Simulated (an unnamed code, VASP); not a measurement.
# Te2Pt (Moncheite): VASP beside the unnamed code, part 2 of 2

One calculation is typed for both programs; each brings its own data sets and cutoff. How far apart do they land? The cell is taken from a series of VASP runs on this material, whose earlier steps may have relaxed, scaled or displaced it; both programs get it as it stands.

VASP 6.6.1 and the unnamed code.

So far: Set-up; VASP: zone-centre phonons, PBE with D3(BJ).

### Step 3. The unnamed code: zone-centre phonons, PBE with D3(BJ)

Level of this step: the unnamed code beside VASP: Kohn-Sham DFT, plane waves, PBE with D3(BJ) (unnamed code).

The unnamed code runs on its default PAW (the set named soft_2) files.

The same cell, functional, mesh and smearing now go to the unnamed code, which takes its cutoff from its data sets.

Contents of input.yaml:

```yaml
crystal:
  lattice:
    - [4.0457316313, 0.0, 0.0]
    - [-2.0228658157, 3.5037063697, 0.0]
    - [0.0, 0.0, 5.1244101219]
  atoms:
    - { symbol: Te, position: [0.3333333333, 0.6666666667, 0.2653140221] }
    - { symbol: Te, position: [0.6666666667, 0.3333333333, 0.7346859779] }
    - { symbol: Pt, position: [0.0, 0.0, 0.0] }
hamiltonian:
  xc: pbe
  pseudopotentials: { kind: paw }
  dispersion: d3bj
kpoints:
  mp_grid: { grid: [11, 11, 8] }
scf:
  occupations: { method: methfessel_paxton, width: 0.2 }
phonons:
  method: dfpt
  qpoints: [[0, 0, 0]]
```

Run with:

```sh
$ dft run input.yaml --threads 4 --pin off --max-ram 9216MiB --backend cpu --events-out ev --progress --plain --runs-dir out
```

Numbers of over 12 decimals in the logs are rounded to 6 here.

Output:

```text
Engine: dft, x86_64-unknown-linux-gnu
Pseudopotentials: kind: paw
Pseudopotential: Te, paw, valence charge 16, recommended cutoff 420 eV (normal), Te.paw
Pseudopotential: Pt, paw, valence charge 18, recommended cutoff 420 eV (normal), Pt.paw
Functional definition: PBE
  parameter kappa = 0.804
  parameter beta = 0.066725
  exchange = pbe_x(kappa = kappa, mu = beta*pi^2/3)
  correlation = pbe_c(beta = beta)
Crystal: 3 atoms, lattice volume = 72.639 Å³
Basis set: ecut = 420 eV, 1409 PW (Γ), exchange–correlation on 60×60×72 points (8 copies of the dense FFT grid, shifted against one another)
Bands: 30, of which v1, the nominal top of the filled ones, is band 25 counted from 1 (24 counted from 0)
Symmetry: 12 space group operations
k-points: 270 of 968 (irreducible under 2 space group operations, time reversal used)
Non-local potential: Te, projectors of the file, l = 0: 2, l = 1: 2, l = 2: 2, l = 3: 2
Non-local potential: Pt, projectors of the file, l = 0: 3, l = 1: 2, l = 2: 2, l = 3: 1
PAW form: soft (Blöchl's): semilocal exchange-correlation on the pseudo side does not see the compensation charge
PAW one-centre angular grid: Te, 590 points (default); XC on 64 Gauss nodes
PAW one-centre angular grid: Pt, 590 points (default); XC on 64 Gauss nodes
Initial density: superposition of atomic densities (neutral atoms: chi_scale 0, normalization atom), corrected by the library's trained network
Initial wavefunctions: pseudopotential atomic-orbital guess
Functional: x = pbe(κ = 0.804, μ = 0.219515), c = pbe(β = 0.066725)
SCF iter   1: F=—  HF=-26485.739534 eV  |F-HF|=—  |Δ(HF+E_count)|=         —  Δρ=3.06e-3  dr2=6.75e-3  ethr=1.77e-3  ⟨swp⟩=5.8  Hψ=33055  notcnv=0
preconditioner: auto → Kerker (q_TF=auto, 2.564 Å⁻¹)  [metal: Δε(μ)=0.048 eV  Ē_g=8.973 eV  σ=0.200 eV  W_gap=0.20  n_scr=22 (ndim 8)  ℏωp=20.4 eV  f_vac=0.010  D(μ)=1.37/eV (n_scr^D=8)]
SCF iter   2: F=—  HF=-26485.738819 eV  |F-HF|=—  |Δ(HF+E_count)|=   7.15e-4  S|Δr|=    0.00e0  Δρ=1.27e-3  dr2=1.38e-3  ethr=1.35e-5  ⟨swp⟩=2.0  Hψ=13275  notcnv=0
SCF iter   3: F=—  HF=-26485.738875 eV  |F-HF|=—  |Δ(HF+E_count)|=   5.66e-5  S|Δr|=    0.00e0  Δρ=5.84e-4  dr2=4.01e-4  ethr=2.77e-6  ⟨swp⟩=2.1  Hψ=10129  notcnv=0
SCF iter   4: F=—  HF=-26485.738884 eV  |F-HF|=—  |Δ(HF+E_count)|=   8.93e-6  S|Δr|=    0.00e0  Δρ=1.02e-4  dr2=2.22e-5  ethr=8.02e-7  ⟨swp⟩=2.0  Hψ=10474  notcnv=0
SCF iter   5: F=—  HF=-26485.738882 eV  |F-HF|=—  |Δ(HF+E_count)|=   2.63e-6  S|Δr|=    0.00e0  Δρ=4.09e-5  dr2=1.89e-6  ethr=4.44e-8  ⟨swp⟩=2.0  Hψ=10471  notcnv=0
SCF iter   6: F=—  HF=-26485.738882 eV  |F-HF|=—  |Δ(HF+E_count)|=   4.07e-7  S|Δr|=    0.00e0  Δρ=1.47e-5  dr2=2.59e-7  ethr=3.79e-9  ⟨swp⟩=3.0  Hψ=14568  notcnv=0
SCF iter   7: F=—  HF=-26485.738882 eV  |F-HF|=—  |Δ(HF+E_count)|=   9.75e-8  S|Δr|=    0.00e0  Δρ=3.55e-6  dr2=1.30e-8  ethr=5.18e-10  ⟨swp⟩=2.0  Hψ=10703  notcnv=0
SCF iter   8: F=—  HF=-26485.738882 eV  |F-HF|=—  |Δ(HF+E_count)|=   1.68e-8  S|Δr|=    0.00e0  Δρ=1.30e-6  dr2=1.94e-9  ethr=2.60e-11  ⟨swp⟩=2.0  Hψ=11045  notcnv=0
SCF iter   9: F=—  HF=-26485.738882 eV  |F-HF|=—  |Δ(HF+E_count)|=   2.37e-9  S|Δr|=    0.00e0  Δρ=5.10e-7  dr2=3.06e-10  ethr=3.89e-12  ⟨swp⟩=2.2  Hψ=11796  notcnv=0
SCF iter  10: F=—  HF=-26485.738882 eV  |F-HF|=—  |Δ(HF+E_count)|=  6.91e-11  S|Δr|=    0.00e0  Δρ=2.32e-7  dr2=5.85e-11  ethr=1.00e-12  ⟨swp⟩=3.0  Hψ=14487  notcnv=0
SCF iter  11: F=-26485.738882 eV  HF=-26485.738882 eV  |F-HF|=7.28e-12  |Δ(HF+E_count)|=  1.82e-11  S|Δr|=    0.00e0  Δρ=7.71e-8  dr2=4.79e-12  ethr=1.00e-12  ⟨swp⟩=6.2  Hψ=38633  notcnv=0
SCF 1 converged in 11 iterations: F = -26485.738882 eV  dr2 = 4.79e-12
  greatest PAW one-centre occupation: 1.000 electrons in one spin orbital (limit 2), on the Pt atom at site 2 (counted from 0), in its partial waves of l = 0
DFPT response loops at Γ: preconditioner auto → Kerker (q_TF=auto, 2.564 Å⁻¹) (partly filled bands, converged f_vac=0.009); β = 1.00, the filter's whole step (`scf.mixing.beta` (0.50) is not read by the response loops under this deck's `scf.mixing.preconditioner`; to damp them name `kerker` or `kerker_dos`, under which they read `scf.mixing.beta`, and type it under 1.00, their step now; both keys bind the ground state too); Broyden in place of MSR1
SCF converged after 11 iterations
Stability not checked: this state was not tested for a lower state beside it, because cold or Methfessel-Paxton smearing, or corrected tetrahedra, fill the levels in a way that the test cannot read (fill_not_monotonic; see scf.lower_state_search)
Free energy (F): -26485.738882 eV
Harris-Foulkes:  -26485.738882 eV  (|F-HF|=7.28e-12)
Internal energy: -26485.736696 eV  (E = F + TS)
E sigma→0 (E₀):  -26485.738336 eV
Entropy (-TS):   -0.002187 eV (-0.729 meV/atom)
Fermi energy:    13.950065 eV
--- Per-component energies (eV) ---
  E_band       = -688.597903
  E_kinetic    = 1001.704550
  E_local      = -4372.653474  (includes V_loc(G=0)·N_el)
  E_nonlocal   = -421.370106
  E_hartree    = 2333.334067
  E_xc         = -512.015940
  E_vxc        = -513.412807  (∫ρ·V_xc dr)
  E_paw        = -18779.316921  (= ΣΔE_a)
  E_vpaw       = -1049.533959  (= ΣTr[D̂ρ^β])
  E_aug_tail   = -0.000162  (compensation charges beyond the density's cutoff)
  E_ewald      = -5733.725540
  E_disp       = -1.693169  (pairwise vdW)
  E_smearing   = -0.002187  (= −TS)
  E_closure    = -0.000000  (closes the sum)
  Σ components = -26485.738882   (vs F -26485.738882, Δ=0.00e0)
--- Band table (eV; the first three rows and the last of 270) ---
  k-point 0: bands = [... 21 lower, 11.2960, 13.4840, 13.4840, 14.7921, 14.7921, 15.5545, 16.5987, 18.1970, ... 1 higher]
  k-point 1: bands = [... 21 lower, 11.3159, 13.3108, 13.3108, 15.0237, 15.0237, 15.0980, 16.7267, 18.5418, ... 1 higher]
  k-point 2: bands = [... 21 lower, 11.3803, 12.9989, 12.9989, 14.1428, 15.5060, 15.5060, 17.1469, 19.1422, ... 1 higher]
  k-point 269: bands = [... 21 lower, 10.5845, 10.9336, 11.5003, 12.6293, 14.7325, 15.2755, 17.5544, 19.4438, ... 1 higher]
--- Phonons (Γ-DFPT): 4 representative perturbations + reference, on 270 of 968 k-points (Σ response iterations 12) ---
  k mesh reduced under 2 symmetry operations, with k and −k counted as one. Each operation leaves every solved perturbation unchanged. A smaller set is not used because it would not reduce the number of displacements times k-points to solve
  ASR residual: 2.000e-4 → 0.000e0 eV/Å²; symmetrization residual: 3.805e-5 eV/Å²
  pairwise dispersion correction: d3bj (s6 = 1.0, s8 = 0.7875, a1 = 0.4289, a2_bohr = 4.4407), with the weights of each atom's references fixed at the reference crystal's, and the forces and stress that the weights' published response gives there kept as a pressure on the atom's counted neighbours (hamiltonian.dispersion)
  ASR residual per site (eV/Å²): 2.00e-4 2.00e-4 1.02e-4
  Γ frequencies (cm⁻¹): 0.00 0.00 0.00 104.85 104.85 154.39 162.20 171.46 171.46
  non-analytic LO–TO correction: not included (Born effective charges unavailable; polar crystals: no LO–TO splitting at Γ)
--- Phonons (arbitrary-q DFPT): 1 explicit q-point ---
  q = [0, 0, 0] (of the zone-centre solve; hermiticity 6.31e-6, symmetrization 1.67e-6): 0.00 0.00 0.00 104.85 104.85 154.39 162.20 171.46 171.46
  sum rule: each row above includes the acoustic sum rule's correction from the zone centre's row sums; it moved no ω² by more than (0.65 cm⁻¹)²
```

Elapsed: 67 s, on 4 threads of Intel Xeon Platinum 8488C (Sapphire Rapids), shared host; peak memory 2 GiB.

The column dr2 measures how far the density is from self-consistency, as an energy; F and HF (Harris–Foulkes) agree once it is small.

### Step 4. Differences

Known differences besides the potentials themselves: the data sets hold 50 valence electrons in the unnamed code (default PAW (the set named soft_2) files) and 22 in VASP; the cutoff is 420 eV in the unnamed code and 400 eV in VASP; VASP leaves aspherical gradient terms in its spheres out (LASPH is not set), the unnamed code keeps them; the unnamed code takes the dispersion share of the force constants at frozen C6 weights, VASP differentiates the full forces; VASP uses finite displacements, the unnamed code perturbation theory. Total energies have different zeros and are not compared.

Compared:

```
                  quantity  unnamed  VASP  difference
optical mode 1 to 2 (cm⁻¹)   104.8  104.6     +0.27 %
     optical mode 3 (cm⁻¹)   154.4  154.1     +0.18 %
     optical mode 4 (cm⁻¹)   162.2  161.6     +0.36 %
optical mode 5 to 6 (cm⁻¹)   171.5  170.9     +0.32 %
```

Modes are paired by rising frequency and degeneracy, not by their patterns, so a pair may still set unlike modes beside each other.

### Step 5. Results

```yaml
r_m_s_difference_of_the_optical_zone_centre_modes_each_program_s_sorted_by_frequency_zone_centre_phonons_pbe_with_d3_bj: 0.44 cm⁻¹
```

**Reading.** The r.m.s. difference of the optical zone-centre modes, each program's sorted by frequency is 0.44 cm⁻¹ (zone-centre phonons, PBE with D3(BJ)). How closely two codes agree says nothing of how well the functional describes the real material.

[Lines on the potential files, build, host, timing and source positions are cut from VASP's logs without a mark.]

[Logs are printed without paths, hosts, clocks, repeated set-up lines and the standing remarks that a program may print on its own settings, such as how far it seeks lower states.]

[Hosts, paths, dates, database ids (printed as entryN), source tags and the programs' standing remarks are cut or masked in the printed files.]
